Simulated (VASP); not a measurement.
# TlF (Pbcm) in VASP: single point with PBE

Aim: the single point of TlF with PBE.

Program: VASP 6.6.1. These are calculated values, not measurements. Logs are shortened: lines on timing, memory, paths and dates and some standing lists are left out, and cuts for length are marked.

## Step 1: Starting point

The structure is orthorhombic, space group Pbcm (No. 57). The conventional cell has a = 6.136 Å, b = 5.561 Å, c = 5.044 Å, α = 90.00°, β = 90.00°, γ = 90.00°. Tl (site symmetry m) is surrounded by 4 F at 2.44 to 2.67 Å. F (site symmetry m) has 4 Tl at 2.44 to 2.67 Å as nearest neighbours.

The cell comes from a database or a generator and needn't be the stable form of this composition.

## Step 2: Single point, PBE

Contents of INCAR:

```
SYSTEM = TlF
  ALGO = Fast
  EDIFF = 1E-7
  ENCUT = 520
  GGA = PE
  ISIF = 2
  ISMEAR = 0
  LASPH = .TRUE.
  LCHARG = .FALSE.
  LREAL = .FALSE.
  LWAVE = .FALSE.
  NBANDS = 50
  NELM = 100
  PREC = Accurate
  SIGMA = 0.1
```

Contents of KPOINTS:

```
k-points
0
G
  4 4 4
  0 0 0
```

Contents of POSCAR:

```
TlF
1.0
    6.1359839400      0.0000000000      0.0000000000
    0.0000000000      5.5612821600      0.0000000000
    0.0000000000      0.0000000000      5.0439882300
Tl F
4 4
Direct
    0.2560676900      0.5110082000      0.2500000000
    0.7439323100      0.4889918000      0.7500000000
    0.7439323100      0.0110081900      0.2500000000
    0.2560676900      0.9889918000      0.7500000000
    0.8628783800      0.5791986000      0.2500000000
    0.1371216300      0.4208014300      0.7500000000
    0.1371216300      0.0791985700      0.2500000000
    0.8628783800      0.9208014000      0.7500000000
```

Potentials or basis: VASP PAW PBE potentials, release 64 (Tl_d, F).

The run is started by

```
$ cat potpaw_PBE.64/Tl_d/POTCAR potpaw_PBE.64/F/POTCAR > POTCAR
$ mpirun -np 1 vasp_std > vasp.out
```

OUTCAR:

```text
SYSTEM = TlF
   EDIFF = 1E-7
   ENCUT = 520
   GGA = PE
   ISIF = 2
   ISMEAR = 0
   LASPH = .TRUE.
   LREAL = .FALSE.
   NELM = 100
   PREC = Accurate

 ion  position               nearest neighbor table
   1  0.256  0.511  0.250-   5 2.44   7 2.51   6 2.67   6 2.67   4 3.66   4 3.66   4 3.85   4 3.85
                             2 3.92   2 3.92   2 4.03   2 4.03   3 4.09   3 4.09
   2  0.744  0.489  0.750-   6 2.44   8 2.51   5 2.67   5 2.67   3 3.66   3 3.66   3 3.85   3 3.85
                             1 3.92   1 3.92   1 4.03   1 4.03   4 4.09   4 4.09
   3  0.744  0.011  0.250-   7 2.44   5 2.51   8 2.67   8 2.67   2 3.66   2 3.66   2 3.85   2 3.85
                             4 3.92   4 3.92   4 4.03   4 4.03   1 4.09   1 4.09
   4  0.256  0.989  0.750-   8 2.44   6 2.51   7 2.67   7 2.67   1 3.66   1 3.66   1 3.85   1 3.85
                             3 3.92   3 3.92   3 4.03   3 4.03   2 4.09   2 4.09
   5  0.863  0.579  0.250-   1 2.44   3 2.51   2 2.67   2 2.67
   6  0.137  0.421  0.750-   2 2.44   4 2.51   1 2.67   1 2.67
   7  0.137  0.079  0.250-   3 2.44   1 2.51   4 2.67   4 2.67
   8  0.863  0.921  0.750-   4 2.44   2 2.51   3 2.67   3 2.67

  LATTYP: Found a simple orthorhombic cell.
 ALAT       =     5.0439882300
 B/A-ratio  =     1.1025565300
 C/A-ratio  =     1.2164945000

  Lattice vectors:

 A1 = (   0.0000000000,   0.0000000000,  -5.0439882300)
 A2 = (   0.0000000000,   5.5612821600,   0.0000000000)
 A3 = (   6.1359839400,   0.0000000000,   0.0000000000)

Analysis of symmetry for initial positions (statically):
=====================================================================
 Subroutine PRICEL returns:
 Original cell was already a primitive cell.

 Routine SETGRP: Setting up the symmetry group for a
 simple orthorhombic supercell.

 Subroutine GETGRP returns: Found  8 space group operations
 (whereof  2 operations were pure point group operations)
 out of a pool of  8 trial point group operations.

The static configuration has the point symmetry S_2 .
 The point group associated with its full space group is D_2h.

Analysis of symmetry for dynamics (positions and initial velocities):
=====================================================================
 Subroutine PRICEL returns:
 Original cell was already a primitive cell.

 Routine SETGRP: Setting up the symmetry group for a
 simple orthorhombic supercell.

 Subroutine GETGRP returns: Found  8 space group operations
 (whereof  2 operations were pure point group operations)
 out of a pool of  8 trial point group operations.

The dynamic configuration has the point symmetry S_2 .
 The point group associated with its full space group is D_2h.

 Subroutine INISYM returns: Found  8 space group operations
 (whereof  2 operations are pure point group operations),
 and found     1 'primitive' translations

----------------------------------------------------------------------------------------

                                     Primitive cell

  volume of cell :     172.1207

  direct lattice vectors                    reciprocal lattice vectors
     6.135983940  0.000000000  0.000000000     0.162973047  0.000000000  0.000000000
     0.000000000  5.561282160  0.000000000     0.000000000  0.179814649  0.000000000
     0.000000000  0.000000000  5.043988230     0.000000000  0.000000000  0.198255816

  length of vectors
     6.135983940  5.561282160  5.043988230     0.162973047  0.179814649  0.198255816

  position of ions in fractional coordinates (direct lattice)
     0.256067690  0.511008200  0.250000000
     0.743932310  0.488991800  0.750000000
     0.743932310  0.011008190  0.250000000
     0.256067690  0.988991800  0.750000000
     0.862878380  0.579198600  0.250000000
     0.137121630  0.420801430  0.750000000
     0.137121630  0.079198570  0.250000000
     0.862878380  0.920801400  0.750000000

  ion indices of the primitive-cell ions
   primitive index   ion index
                 1           1
                 2           2
                 3           3
                 4           4
                 5           5
                 6           6
                 7           7
                 8           8

----------------------------------------------------------------------------------------

 KPOINTS: k-points

Automatic generation of k-mesh.
 Grid dimensions read from file:
 generate k-points for:    4    4    4

 Generating k-lattice:

  Cartesian coordinates                     Fractional coordinates (reciprocal lattice)
     0.040743262  0.000000000  0.000000000     0.250000000  0.000000000  0.000000000
     0.000000000  0.044953662  0.000000000     0.000000000  0.250000000  0.000000000
     0.000000000  0.000000000  0.049563954     0.000000000  0.000000000  0.250000000

  Length of vectors
     0.040743262  0.044953662  0.049563954

  Shift w.r.t. Gamma in fractional coordinates (k-lattice)
     0.000000000  0.000000000  0.000000000

 Subroutine IBZKPT returns following result:
 ===========================================

 Found     27 irreducible k-points:

 Following reciprocal coordinates:
            Coordinates               Weight
  0.000000  0.000000  0.000000      1.000000
  0.250000  0.000000  0.000000      2.000000
  0.500000  0.000000  0.000000      1.000000
  0.000000  0.250000  0.000000      2.000000
  0.250000  0.250000  0.000000      4.000000
  0.500000  0.250000  0.000000      2.000000
[... 16 lines left out ...]
  0.250000  0.250000  0.500000      4.000000
  0.500000  0.250000  0.500000      2.000000
 [... further k-points ...]
   k-points           NKPTS =     27   k-points in BZ     NKDIM =     27   number of bands    NBANDS=     50
   number of dos      NEDOS =    301   number of ions     NIONS =      8
   total plane-waves  NPLWV =  80640
   dimension x,y,z NGX =    48 NGY =   42 NGZ =   40
   dimension x,y,z NGXF=    96 NGYF=   84 NGZF=   80
   ions per type =               4   4
   NGX,Y,Z   is equivalent  to a cutoff of  13.00, 12.56, 13.18 a.u.
   NGXF,Y,Z  is equivalent  to a cutoff of  26.01, 25.11, 26.37 a.u.
 SYSTEM =  TlF
   PREC   = accura    normal or accurate (medium, high low for compatibility)
   ISTART =      0    job   : 0-new  1-cont  2-samecut
   ICHARG =      2    charge: 1-file 2-atom 10-const
   ISPIN  =      1    spin polarized calculation?
   LNONCOLLINEAR =      F non collinear calculations
   LSORBIT =      F    spin-orbit coupling
   LASPH  =      T    aspherical Exc in radial PAW
   ENCUT  =  520.0 eV  38.22 Ry    6.18 a.u.  11.41 10.34  9.38*2*pi/ulx,y,z
   NELM   =    100;   NELMIN=  2; NELMDL= -5     # of ELM steps
   EDIFF  = 0.1E-06   stopping-criterion for ELM
   LREAL  =      F    real-space projection
   EDIFFG = 0.1E-05   stopping-criterion for IOM
   NSW    =      0    number of steps for IOM
   IBRION =     -1    ionic relax: 0-MD 1-quasi-New 2-CG
   NFREE  =      0    steps in history (QN), initial steepest desc. (CG)
   ISIF   =      2    stress and relaxation
   ISYM   =      2    0-nonsym 1-usesym 2-fastsym
   POTIM  = 0.5000    time-step for ionic-motion
   TEBEG  =    0.0;   TEEND  =   0.0 temperature during run
   PSTRESS=    0.0 pullay stress
   NELECT =      80.0000    total number of electrons
   NUPDOWN=      -1.0000    fix difference up-down
   EMIN   =  10.00;   EMAX   =-10.00  energy-range for DOS
   EFERMI =   0.00;   METHOD = LEGACY
   ISMEAR =     0;   SIGMA  =   0.10  broadening in eV -4-tet -1-fermi 0-gaus
   EFERMI_NEDOS =   21; number of points for ismear=-14 and -15
   IALGO  =     68    algorithm
   IMIX   =      4    mixing-type and parameters
     AMIX     =   0.40;   BMIX     =  1.00
     AMIX_MAG =   1.60;   BMIX_MAG =  1.00
  volume/ion in A,a.u.               =      21.52       145.19
  Fermi-wavevector in a.u.,A,eV,Ry     =   1.268120  2.396400 21.879922  1.608129
  Thomas-Fermi vector in A             =   2.401232
   LORBIT       =      0    0 simple, 1 ext, 2 COOP (PROOUT), +10 PAW based schemes
   GGA     = PE    functional components
   LHFCALC =     F    Hartree Fock is set to
   AEXX    =    0.0000 exact exchange contribution
   IVDW    =     0    specifies the selected vdW correction
   LEPSILON=     F    determine dielectric tensor
   LRPA    =     F    only Hartree local field effects (RPA)
 non-spin polarized calculation
 RMM-DIIS sequential band-by-band and
 Gauss-broadening in eV      SIGMA  =   0.10
  energy-cutoff  :      520.00
  volume of cell :      172.12
 maximum number of plane-waves:      4654
 NGX is ok and might be reduce to    48
   NGX = 23   NGY = 21   NGZ = 19

 number of electron      80.0000068 magnetization

 Free energy of the ion-electron system (eV)
  ---------------------------------------------------
  ext. energy  EPLUGINS =         0.00000000
  ---------------------------------------------------
  free energy    TOTEN  =       -29.94137176 eV

  energy without entropy =      -29.94137176  energy(sigma->0) =      -29.94137176

 E-fermi :   2.2884     XC(G=0):  -9.2810

 val. band max:        1.8545461508   @ k =   0.0000   0.5000   0.0000
 cond. band min:       5.0434281017   @ k =   0.5000   0.5000   0.5000
 fundamental gap:      3.1888819510
 Fermi energy:         2.2883790711

 k-point     1 :       0.0000    0.0000    0.0000
  band No.  band energies     occupation
      1     -19.0982      2.00000
      2     -18.9010      2.00000
      3     -18.8975      2.00000
      4     -18.8702      2.00000
      5      -7.2238      2.00000
      6      -7.1729      2.00000
[... 42 lines left out ...]
     49      10.2801      0.00000
     50      11.5316      0.00000

 k-point     2 :       0.2500    0.0000    0.0000
  band No.  band energies     occupation
      1     -19.0968      2.00000
      2     -18.9015      2.00000
      3     -18.8969      2.00000
      4     -18.8696      2.00000
      5      -7.2145      2.00000
      6      -7.1646      2.00000
[... 42 lines left out ...]
     49      10.2689      0.00000
     50      10.3172      0.00000

 k-point     3 :       0.5000    0.0000    0.0000
  band No.  band energies     occupation
      1     -19.0952      2.00000
      2     -18.9018      2.00000
      3     -18.8962      2.00000
      4     -18.8691      2.00000
      5      -7.1916      2.00000
      6      -7.1859      2.00000
[... 1102 lines left out ...]
     49      10.3282      0.00000
     50      10.3358      0.00000

 k-point    24 :       0.5000    0.2500    0.5000
  band No.  band energies     occupation
      1     -18.9621      2.00000
      2     -18.9621      2.00000
      3     -18.9017      2.00000
      4     -18.9017      2.00000
      5      -7.1328      2.00000
      6      -7.1328      2.00000
[... 42 lines left out ...]
     49      11.0473      0.00000
     50      11.0741      0.00000

 [... further k-points ...]
[... 5 lines left out ...]
  --------------------------------------------------------------------------------------
  -------------------------------------------------------------------------------------
  Total        2.6052623      2.6583368      2.6410541      0.0000000      0.0000000      0.0000000
  in kB       24.2509540     24.7449956     24.5841202      0.0000000      0.0000000      0.0000000
  external PRESSURE =      24.5266900 kB  Pullay stress =       0.0000000 kB

 VOLUME and BASIS-vectors are now :
 -----------------------------------------------------------------------------
  energy-cutoff  :      520.00
  volume of cell :      172.12
      direct lattice vectors                 reciprocal lattice vectors
     6.135983940  0.000000000  0.000000000     0.162973047  0.000000000  0.000000000
     0.000000000  5.561282160  0.000000000     0.000000000  0.179814649  0.000000000
     0.000000000  0.000000000  5.043988230     0.000000000  0.000000000  0.198255816

 POSITION                                       TOTAL-FORCE (eV/Angst)
 -----------------------------------------------------------------------------------
      1.57123      2.84186      1.26100         0.164327      0.058572      0.000000
      4.56476      2.71942      3.78299        -0.164327     -0.058572      0.000000
      4.56476      0.06122      1.26100        -0.164327      0.058572     -0.000000
      1.57123      5.50006      3.78299         0.164327     -0.058572      0.000000
      5.29461      3.22109      1.26100        -0.101569     -0.051096      0.000000
      0.84138      2.34020      3.78299         0.101569      0.051096      0.000000
      0.84138      0.44045      1.26100         0.101569     -0.051096     -0.000000
      5.29461      5.12084      3.78299        -0.101569      0.051096      0.000000
 -----------------------------------------------------------------------------------
    total drift:                               -0.000112     -0.000241      0.000000

  FREE ENERGIE OF THE ION-ELECTRON SYSTEM (eV)
  ---------------------------------------------------
  free  energy   TOTEN  =       -29.9413717597 eV

  energy  without entropy=      -29.9413717597  energy(sigma->0) =      -29.94137176
```

It took 3 min on 1 thread of Intel Xeon Platinum 8488C (Sapphire Rapids), shared host; peak memory 0.37 GiB.

Results:

```
Free energy            : -29.9414 eV
Pressure               : 2.5 GPa
Largest force          : 0.174 eV/Å
Band gap on the k mesh : 3.19 eV, indirect (least direct gap 3.50 eV)
```

Forces in eV/Å, atoms in the order of the input:
```
Tl   0.164  0.059  0.000
Tl  -0.164 -0.059  0.000
Tl  -0.164  0.059  0.000
Tl   0.164 -0.059  0.000
F   -0.102 -0.051  0.000
F    0.102  0.051  0.000
F    0.102 -0.051  0.000
F   -0.102  0.051  0.000
```

Levels at points of the mesh, in eV from the valence-band top:
| k point | band 36 | band 37 | band 38 | band 39 | band 40 | band 41 | band 42 | band 43 | band 44 | band 45 |
| --- | --- | --- | --- | --- | --- | --- | --- | --- | --- | --- |
| (0.00, 0.00, 0.00) | -2.06 | -1.91 | -0.61 | -0.34 | -0.28 | 3.98 | 4.04 | 4.62 | 6.22 | 6.56 |
| (0.50, 0.00, 0.00) | -1.94 | -1.93 | -1.03 | -0.19 | -0.05 | 3.88 | 4.37 | 4.52 | 6.38 | 6.41 |
| (0.00, 0.50, 0.00) | -2.07 | -1.23 | -1.23 | 0.00 | 0.00 | 5.18 | 5.18 | 5.53 | 5.53 | 5.89 |
| (0.50, 0.50, 0.00) | -2.00 | -0.74 | -0.74 | -0.45 | -0.45 | 4.85 | 4.85 | 5.20 | 5.20 | 5.39 |
| (0.00, 0.00, 0.50) | -1.88 | -1.09 | -1.09 | -0.07 | -0.07 | 5.05 | 5.05 | 5.42 | 5.42 | 6.28 |
| (0.50, 0.00, 0.50) | -1.82 | -0.63 | -0.63 | -0.34 | -0.34 | 4.54 | 4.54 | 4.76 | 4.76 | 5.64 |
| (0.00, 0.50, 0.50) | -1.89 | -0.54 | -0.54 | -0.54 | -0.54 | 4.25 | 4.25 | 4.25 | 4.25 | 6.71 |
| (0.50, 0.50, 0.50) | -1.89 | -0.31 | -0.31 | -0.31 | -0.31 | 3.19 | 3.19 | 3.19 | 3.19 | 8.26 |

Caveat: spin-orbit coupling is left out, which as a rule narrows the gap of such compounds by several tenths of an eV. A k mesh can miss the band edges.
